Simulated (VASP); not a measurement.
# SrMg (R-3m) in VASP: notebook

Aim: see how the results for SrMg move with the level of theory and the settings. Levels: LDA, BLYP+D3(BJ). Tasks: single point.

Program: VASP 6.6.1. These are calculated values, not measurements. Logs are shortened: lines on timing, memory, paths and dates and some standing lists are left out, and cuts for length are marked.

**1. The cell of the first run**

It takes space group R-3m (No. 166, trigonal). Conventional cell: a = 3.858 Å, b = 3.858 Å, c = 16.639 Å, α = 90.00°, β = 90.00°, γ = 120.00°. Sr (site symmetry -3m) has 6 Mg at 3.56 Å and 6 Sr at 3.86 Å within 4.7 Å. Within 4.7 Å of Mg (site symmetry -3m) lie 6 Sr at 3.56 Å and 6 Mg at 3.86 Å.

**2. Single point, LDA**

INCAR reads:

```
SYSTEM = SrMg
  PREC = Accurate
  ENCUT = 520
  EDIFF = 1E-6
  ISMEAR = -1
  SIGMA = 0.2
  LREAL = .FALSE.
  LASPH = .TRUE.
  NELM = 100
  ALGO = Normal
  ISIF = 2
  LWAVE = .FALSE.
  LCHARG = .TRUE.
  GGA = CA
  LELF = .TRUE.
  LVHAR = .TRUE.
  NBANDS = 13
```

KPOINTS reads:

```
regular mesh
0
G
  5 5 5
  0 0 0
```

POSCAR reads:

```
SrMg
1.0
    1.9288002029      1.1135933164      5.5463031143
   -1.9288002029      1.1135933164      5.5463031143
    0.0000000000     -2.2271866327      5.5463031143
Sr Mg
1 1
Direct
    0.5000000000      0.5000000000      0.5000000000
    0.0000000000      0.0000000000      0.0000000000
```

Potentials or basis: VASP PAW LDA potentials, release 64 (Sr_sv, Mg).

Run with:

```sh
> cat potpaw_LDA.64/Sr_sv/POTCAR potpaw_LDA.64/Mg/POTCAR > POTCAR
> mpirun -np 1 vasp_std > vasp.out
```

OUTCAR:

```text
SYSTEM = SrMg
   PREC = Accurate
   ENCUT = 520
   EDIFF = 1E-6
   ISMEAR = -1
   LREAL = .FALSE.
   LASPH = .TRUE.
   NELM = 100
   ISIF = 2
   GGA = CA

 ion  position               nearest neighbor table
   1  0.500  0.500  0.500-   2 3.56   2 3.56   2 3.56   2 3.56   2 3.56   2 3.56
   2  0.000  0.000  0.000-   1 3.56   1 3.56   1 3.56   1 3.56   1 3.56   1 3.56

  LATTYP: Found a trigonal (rhomboedric) cell.
 ALAT       =     5.9767749274
 COS(alpha) =     0.7917089167

  Lattice vectors:

 A1 = (   1.9288002029,   1.1135933164,   5.5463031143)
 A2 = (  -1.9288002029,   1.1135933164,   5.5463031143)
 A3 = (   0.0000000000,  -2.2271866327,   5.5463031143)

Analysis of symmetry for initial positions (statically):
=====================================================================
 Subroutine PRICEL returns:
 Original cell was already a primitive cell.

 Routine SETGRP: Setting up the symmetry group for a
 trigonal (rhombohedral) supercell.

 Subroutine GETGRP returns: Found 12 space group operations
 (whereof 12 operations were pure point group operations)
 out of a pool of 12 trial point group operations.

The static configuration has the point symmetry D_3d.

Analysis of symmetry for dynamics (positions and initial velocities):
=====================================================================
 Subroutine PRICEL returns:
 Original cell was already a primitive cell.

 Routine SETGRP: Setting up the symmetry group for a
 trigonal (rhombohedral) supercell.

 Subroutine GETGRP returns: Found 12 space group operations
 (whereof 12 operations were pure point group operations)
 out of a pool of 12 trial point group operations.

The dynamic configuration has the point symmetry D_3d.

 Subroutine INISYM returns: Found 12 space group operations
 (whereof 12 operations are pure point group operations),
 and found     1 'primitive' translations

----------------------------------------------------------------------------------------

                                     Primitive cell

  volume of cell :      71.4774

  direct lattice vectors                    reciprocal lattice vectors
     1.928800203  1.113593316  5.546303114     0.259228509  0.149665649  0.060100093
    -1.928800203  1.113593316  5.546303114    -0.259228509  0.149665649  0.060100093
     0.000000000 -2.227186633  5.546303114     0.000000000 -0.299331298  0.060100093

  length of vectors
     5.976774927  5.976774927  5.976774927     0.305305171  0.305305171  0.305305171

  position of ions in fractional coordinates (direct lattice)
     0.500000000  0.500000000  0.500000000
     0.000000000  0.000000000  0.000000000

  ion indices of the primitive-cell ions
   primitive index   ion index
                 1           1
                 2           2

----------------------------------------------------------------------------------------

 KPOINTS: regular mesh

Automatic generation of k-mesh.
 Grid dimensions read from file:
 generate k-points for:    5    5    5

 Generating k-lattice:

  Cartesian coordinates                     Fractional coordinates (reciprocal lattice)
     0.051845702  0.029933130  0.012020019     0.200000000  0.000000000  0.000000000
    -0.051845702  0.029933130  0.012020019     0.000000000  0.200000000  0.000000000
     0.000000000 -0.059866260  0.012020019     0.000000000  0.000000000  0.200000000

  Length of vectors
     0.061061034  0.061061034  0.061061034

  Shift w.r.t. Gamma in fractional coordinates (k-lattice)
     0.000000000  0.000000000  0.000000000

 Subroutine IBZKPT returns following result:
 ===========================================

 Found     19 irreducible k-points:

 Following reciprocal coordinates:
            Coordinates               Weight
  0.000000  0.000000  0.000000      1.000000
  0.200000 -0.000000  0.000000      6.000000
  0.400000  0.000000  0.000000      6.000000
  0.200000  0.200000  0.000000      6.000000
  0.400000  0.200000  0.000000     12.000000
 -0.400000  0.200000 -0.000000     12.000000
[... 11 lines left out ...]
  0.400000  0.400000  0.400000      2.000000
 -0.400000  0.400000  0.400000      6.000000
   k-points           NKPTS =     19   k-points in BZ     NKDIM =     19   number of bands    NBANDS=     13
   number of dos      NEDOS =    301   number of ions     NIONS =      2
   total plane-waves  NPLWV = 110592
   dimension x,y,z NGX =    48 NGY =   48 NGZ =   48
   dimension x,y,z NGXF=    96 NGYF=   96 NGZF=   96
   ions per type =               1   1
   NGX,Y,Z   is equivalent  to a cutoff of  13.35, 13.35, 13.35 a.u.
   NGXF,Y,Z  is equivalent  to a cutoff of  26.70, 26.70, 26.70 a.u.
 SYSTEM =  SrMg
   PREC   = accura    normal or accurate (medium, high low for compatibility)
   ISTART =      0    job   : 0-new  1-cont  2-samecut
   ICHARG =      2    charge: 1-file 2-atom 10-const
   ISPIN  =      1    spin polarized calculation?
   LNONCOLLINEAR =      F non collinear calculations
   LSORBIT =      F    spin-orbit coupling
   LASPH  =      T    aspherical Exc in radial PAW
   ENCUT  =  520.0 eV  38.22 Ry    6.18 a.u.  11.11 11.11 11.11*2*pi/ulx,y,z
   NELM   =    100;   NELMIN=  2; NELMDL= -5     # of ELM steps
   EDIFF  = 0.1E-05   stopping-criterion for ELM
   LREAL  =      F    real-space projection
   EDIFFG = 0.1E-04   stopping-criterion for IOM
   NSW    =      0    number of steps for IOM
   IBRION =     -1    ionic relax: 0-MD 1-quasi-New 2-CG
   NFREE  =      0    steps in history (QN), initial steepest desc. (CG)
   ISIF   =      2    stress and relaxation
   ISYM   =      2    0-nonsym 1-usesym 2-fastsym
   POTIM  = 0.5000    time-step for ionic-motion
   TEBEG  =    0.0;   TEEND  =   0.0 temperature during run
   PSTRESS=    0.0 pullay stress
   NELECT =      12.0000    total number of electrons
   NUPDOWN=      -1.0000    fix difference up-down
   EMIN   =  10.00;   EMAX   =-10.00  energy-range for DOS
   EFERMI =   0.00;   METHOD = LEGACY
   ISMEAR =    -1;   SIGMA  =   0.20  broadening in eV -4-tet -1-fermi 0-gaus
   EFERMI_NEDOS =   21; number of points for ismear=-14 and -15
   IALGO  =     38    algorithm
   IMIX   =      4    mixing-type and parameters
     AMIX     =   0.40;   BMIX     =  1.00
     AMIX_MAG =   1.60;   BMIX_MAG =  1.00
  volume/ion in A,a.u.               =      35.74       241.18
  Fermi-wavevector in a.u.,A,eV,Ry     =   0.903120  1.706650 11.097273  0.815627
  Thomas-Fermi vector in A             =   2.026407
   LORBIT       =      0    0 simple, 1 ext, 2 COOP (PROOUT), +10 PAW based schemes
   GGA     = CA    functional components
   LHFCALC =     F    Hartree Fock is set to
   AEXX    =    0.0000 exact exchange contribution
   IVDW    =     0    specifies the selected vdW correction
   LEPSILON=     F    determine dielectric tensor
   LRPA    =     F    only Hartree local field effects (RPA)
 non-spin polarized calculation
  energy-cutoff  :      520.00
  volume of cell :       71.48
 maximum number of plane-waves:      1940
 NGX is ok and might be reduce to    48
   NGX = 23   NGY = 23   NGZ = 23

 number of electron      12.0000000 magnetization

 Free energy of the ion-electron system (eV)
  ---------------------------------------------------
  ext. energy  EPLUGINS =         0.00000000
  ---------------------------------------------------
  free energy    TOTEN  =        -3.66963194 eV

  energy without entropy =       -3.43853138  energy(sigma->0) =       -3.55408166

 E-fermi :   1.7616     XC(G=0):  -8.2082

 val. band max:        1.6375198051   @ k =   0.4000   0.0000   0.0000
 cond. band min:       1.8455174886   @ k =  -0.4000   0.2000   0.2000
 fundamental gap:      0.2079976834
 Fermi energy:         1.7615517445

 k-point     1 :       0.0000    0.0000    0.0000
  band No.  band energies     occupation
      1     -33.9538      2.00000
      2     -16.0955      2.00000
      3     -15.8890      2.00000
      4     -15.8890      2.00000
      5      -3.0330      2.00000
      6       1.2225      1.87348
      7       2.2786      0.14020
      8       4.6869      0.00000
      9       4.6869      0.00000
     10       6.2872      0.00000
     11       6.2872      0.00000
     12       8.1020      0.00000
     13       9.2997      0.00000

 k-point     2 :       0.2000   -0.0000    0.0000
  band No.  band energies     occupation
      1     -33.9407      2.00000
      2     -16.0720      2.00000
      3     -16.0422      2.00000
      4     -15.9235      2.00000
      5      -2.3952      2.00000
      6       1.5915      1.40121
      7       2.4694      0.05644
      8       3.6520      0.00016
      9       5.4200      0.00000
     10       5.4270      0.00000
     11       5.6050      0.00000
     12       7.7130      0.00000
     13       8.2575      0.00000

 k-point     3 :       0.4000    0.0000    0.0000
  band No.  band energies     occupation
      1     -33.9193      2.00000
      2     -16.2783      2.00000
      3     -16.0336      2.00000
      4     -15.9785      2.00000
      5      -0.6949      1.99999
      6       1.5326      1.51708
      7       1.6375      1.30051
      8       3.2799      0.00101
      9       4.6373      0.00000
     10       4.8724      0.00000
     11       7.2354      0.00000
     12       7.3745      0.00000
     13       8.0665      0.00000
[... 225 lines left out ...]
 k-point    18 :       0.4000    0.4000    0.4000
  band No.  band energies     occupation
      1     -33.9537      2.00000
      2     -16.1049      2.00000
      3     -15.8892      2.00000
      4     -15.8892      2.00000
      5      -2.1611      2.00000
      6      -0.8596      2.00000
      7       3.6012      0.00020
      8       4.6236      0.00000
      9       4.6236      0.00000
     10       6.4470      0.00000
     11       6.4470      0.00000
     12       7.9142      0.00000
     13       9.9941      0.00000

 k-point    19 :      -0.4000    0.4000    0.4000
  band No.  band energies     occupation
      1     -33.9406      2.00000
      2     -16.0798      2.00000
      3     -16.0420      2.00000
      4     -15.9237      2.00000
      5      -1.5330      2.00000
      6      -0.4097      1.99996
      7       3.4509      0.00043
      8       3.9440      0.00004
      9       5.2437      0.00000
     10       5.2799      0.00000
     11       6.0261      0.00000
     12       7.2886      0.00000
     13       8.9201      0.00000

------------------------ aborting loop because EDIFF is reached ----------------------------------------

  FORCE on cell =-STRESS in cart. coord.  units (eV):
  Direction    XX          YY          ZZ          XY          YZ          ZX
  --------------------------------------------------------------------------------------
  -------------------------------------------------------------------------------------
  Total       -0.0446624     -0.0446624     -0.0964923     -0.0000000     -0.0000000      0.0000000
  in kB       -1.0011141     -1.0011141     -2.1628912     -0.0000000     -0.0000000      0.0000000
  external PRESSURE =      -1.3883731 kB  Pullay stress =       0.0000000 kB

 VOLUME and BASIS-vectors are now :
 -----------------------------------------------------------------------------
  energy-cutoff  :      520.00
  volume of cell :       71.48
      direct lattice vectors                 reciprocal lattice vectors
     1.928800203  1.113593316  5.546303114     0.259228509  0.149665649  0.060100093
    -1.928800203  1.113593316  5.546303114    -0.259228509  0.149665649  0.060100093
     0.000000000 -2.227186633  5.546303114     0.000000000 -0.299331298  0.060100093

 POSITION                                       TOTAL-FORCE (eV/Angst)
 -----------------------------------------------------------------------------------
      0.00000      0.00000      8.31945         0.000000      0.000000     -0.000000
      0.00000      0.00000      0.00000        -0.000000     -0.000000      0.000000
 -----------------------------------------------------------------------------------
    total drift:                                0.000000      0.000000     -0.000000

  FREE ENERGIE OF THE ION-ELECTRON SYSTEM (eV)
  ---------------------------------------------------
  free  energy   TOTEN  =        -3.6696319400 eV

  energy  without entropy=       -3.4385313794  energy(sigma->0) =       -3.55408166
```

Run time: 91 s. Hardware: 1 thread of AMD EPYC 7R13, shared host; peak memory 0.22 GiB.

What came out:

```yaml
Free_energy: -3.6696 eV
Pressure: -0.1 GPa
Band_gap_on_the_k_mesh: zero (bands 6 and 7 overlap by 0.38 eV)
```

Stress tensor (GPa, compression positive):
```
-0.10  0.00  0.00
 0.00 -0.10  0.00
 0.00  0.00 -0.22
```

Levels at points of the mesh, in eV from the Fermi level:
```csv
k point,band 3,band 4,band 5,band 6,band 7,band 8,band 9,band 10
"(0.00, 0.00, 0.00)",-17.65,-17.65,-4.79,-0.54,0.52,2.93,2.93,4.53
```

Caveat: the k points lie up to 0.38 Å⁻¹ apart.

**3. Single point, BLYP+D3(BJ)**

This run uses another cell than the first one, of 36.07 Å³/atom.

INCAR reads:

```
AGGAC    = 1.0          
AGGAX    = 1.0          
ALDAC    = 0.0          
ALDAX    = 1.0          
ALGO     = Normal         # electronic algorithm
EDIFF    = 1E-6           # SCF threshold, eV
ENCUT    = 520            # plane-wave cutoff, eV
GGA      = B5             # functional
ISIF     = 2              # what is computed and relaxed
ISMEAR   = -1             # smearing method
IVDW     = 12             # dispersion correction
LASPH    = T              # aspherical terms in the spheres
LCHARG   = T              # write CHGCAR
LELF     = T              # ELF
LREAL    = F              # projectors in reciprocal space
LVHAR    = T            
LWAVE    = F              # write WAVECAR
NBANDS   = 13             # bands
NELM     = 80             # most SCF steps
PREC     = Accurate       # precision mode
SIGMA    = 0.2            # smearing width, eV
VDW_A1   = 0.4298       
VDW_A2   = 4.2359       
VDW_S6   = 1.0          
VDW_S8   = 2.6996
```

KPOINTS reads:

```
k-points
0
Gamma
  5 5 5
```

POSCAR reads:

```
SrMg
1.0
    1.9467715584      1.1239690833      5.4942837989
   -1.9467715584      1.1239690833      5.4942837989
    0.0000000000     -2.2479381666      5.4942837989
Sr Mg
1 1
Direct
    0.5000000000      0.5000000000      0.5000000000
    0.0000000000      0.0000000000      0.0000000000
```

Potentials or basis: VASP PAW PBE potentials, release 64 (Sr_sv, Mg).

Run with:

```sh
> cat potpaw_PBE.64/Sr_sv/POTCAR potpaw_PBE.64/Mg/POTCAR > POTCAR
> mpirun -np 1 vasp_std > vasp.out
```

OUTCAR:

```text
EDIFF = 1E-6
   ENCUT = 520
   GGA = B5
   ISIF = 2
   ISMEAR = -1
   IVDW = 12
   LASPH = T
   LREAL = F
   NELM = 80
   PREC = Accurate
 IVDW          = 12

 ion  position               nearest neighbor table
   1  0.500  0.500  0.500-   2 3.55   2 3.55   2 3.55   2 3.55   2 3.55   2 3.55
   2  0.000  0.000  0.000-   1 3.55   1 3.55   1 3.55   1 3.55   1 3.55   1 3.55

  LATTYP: Found a trigonal (rhomboedric) cell.
 ALAT       =     5.9363608771
 COS(alpha) =     0.7849104095

  Lattice vectors:
[... 485 lines left out ...]

 Edisp (eV)   -1.16331

 E8    (eV) :    -0.9110

  FORCE on cell =-STRESS in cart. coord.  units (eV):
  Direction    XX          YY          ZZ          XY          YZ          ZX
  --------------------------------------------------------------------------------------
  -------------------------------------------------------------------------------------
  Total       0.00667     0.00667     0.02870     0.00000     0.00000    -0.00000
  in kB       0.14807     0.14807     0.63751     0.00000     0.00000    -0.00000
  external pressure =        0.31 kB  Pullay stress =        0.00 kB

 VOLUME and BASIS-vectors are now :
 -----------------------------------------------------------------------------
  energy-cutoff  :      520.00
  volume of cell :       72.13
      direct lattice vectors                 reciprocal lattice vectors
     1.946771558  1.123969083  5.494283799     0.256835476  0.148284031  0.060669115
    -1.946771558  1.123969083  5.494283799    -0.256835476  0.148284031  0.060669115
     0.000000000 -2.247938167  5.494283799     0.000000000 -0.296568062  0.060669115

 POSITION                                       TOTAL-FORCE (eV/Angst)
 -----------------------------------------------------------------------------------
      0.00000      0.00000      8.24143         0.000000      0.000000     -0.000000
      0.00000      0.00000      0.00000        -0.000000     -0.000000      0.000000
 -----------------------------------------------------------------------------------
    total drift:                                0.000000      0.000000     -0.000000

  FREE ENERGIE OF THE ION-ELECTRON SYSTEM (eV)
  ---------------------------------------------------
  free  energy   TOTEN  =        -2.8120868363 eV

  energy  without entropy=       -2.5733435280  energy(sigma->0) =       -2.69271518
```

OSZICAR:

```text
N       E                     dE             d eps       ncg     rms          rms(c)
DAV:   1     0.499912966936E+02    0.49991E+02   -0.54382E+03   494   0.752E+02
DAV:   2     0.192540829271E+01   -0.48066E+02   -0.46677E+02   617   0.157E+02
DAV:   3    -0.158480470409E+01   -0.35102E+01   -0.34780E+01   902   0.329E+01
DAV:   4    -0.168072920347E+01   -0.95924E-01   -0.95777E-01   619   0.466E+00
DAV:   5    -0.168287012872E+01   -0.21409E-02   -0.21408E-02   776   0.621E-01    0.156E+01
DAV:   6    -0.164414209843E+01    0.38728E-01   -0.96171E-02   599   0.109E+00    0.843E+00
DAV:   7    -0.164831069764E+01   -0.41686E-02   -0.56865E-02   659   0.105E+00    0.709E-01
DAV:   8    -0.164830555489E+01    0.51428E-05   -0.80786E-03   614   0.406E-01    0.161E-01
DAV:   9    -0.164859835871E+01   -0.29280E-03   -0.56272E-04   662   0.131E-01    0.530E-02
DAV:  10    -0.164874699341E+01   -0.14863E-03   -0.20261E-04   619   0.619E-02    0.252E-02
DAV:  11    -0.164877662533E+01   -0.29632E-04   -0.59801E-05   644   0.375E-02    0.130E-02
DAV:  12    -0.164877698198E+01   -0.35665E-06   -0.14522E-06   627   0.624E-03
   1 F= -.28120868E+01 E0= -.26927152E+01  d E =-.238743E+00
```

Run time: 2.5 min. Hardware: 1 thread of AMD EPYC 7R13, shared host; peak memory 0.28 GiB.

Results:

- Free energy: -2.8121 eV
- Pressure: 0.0 GPa
- Band gap on the k mesh: zero (bands 6 and 7 overlap by 0.40 eV)
- Dispersion energy per atom: -0.582 eV

Caveat: the k points lie up to 0.38 Å⁻¹ apart; the PAW data sets were made with another functional, which shifts forces and pressure a little.
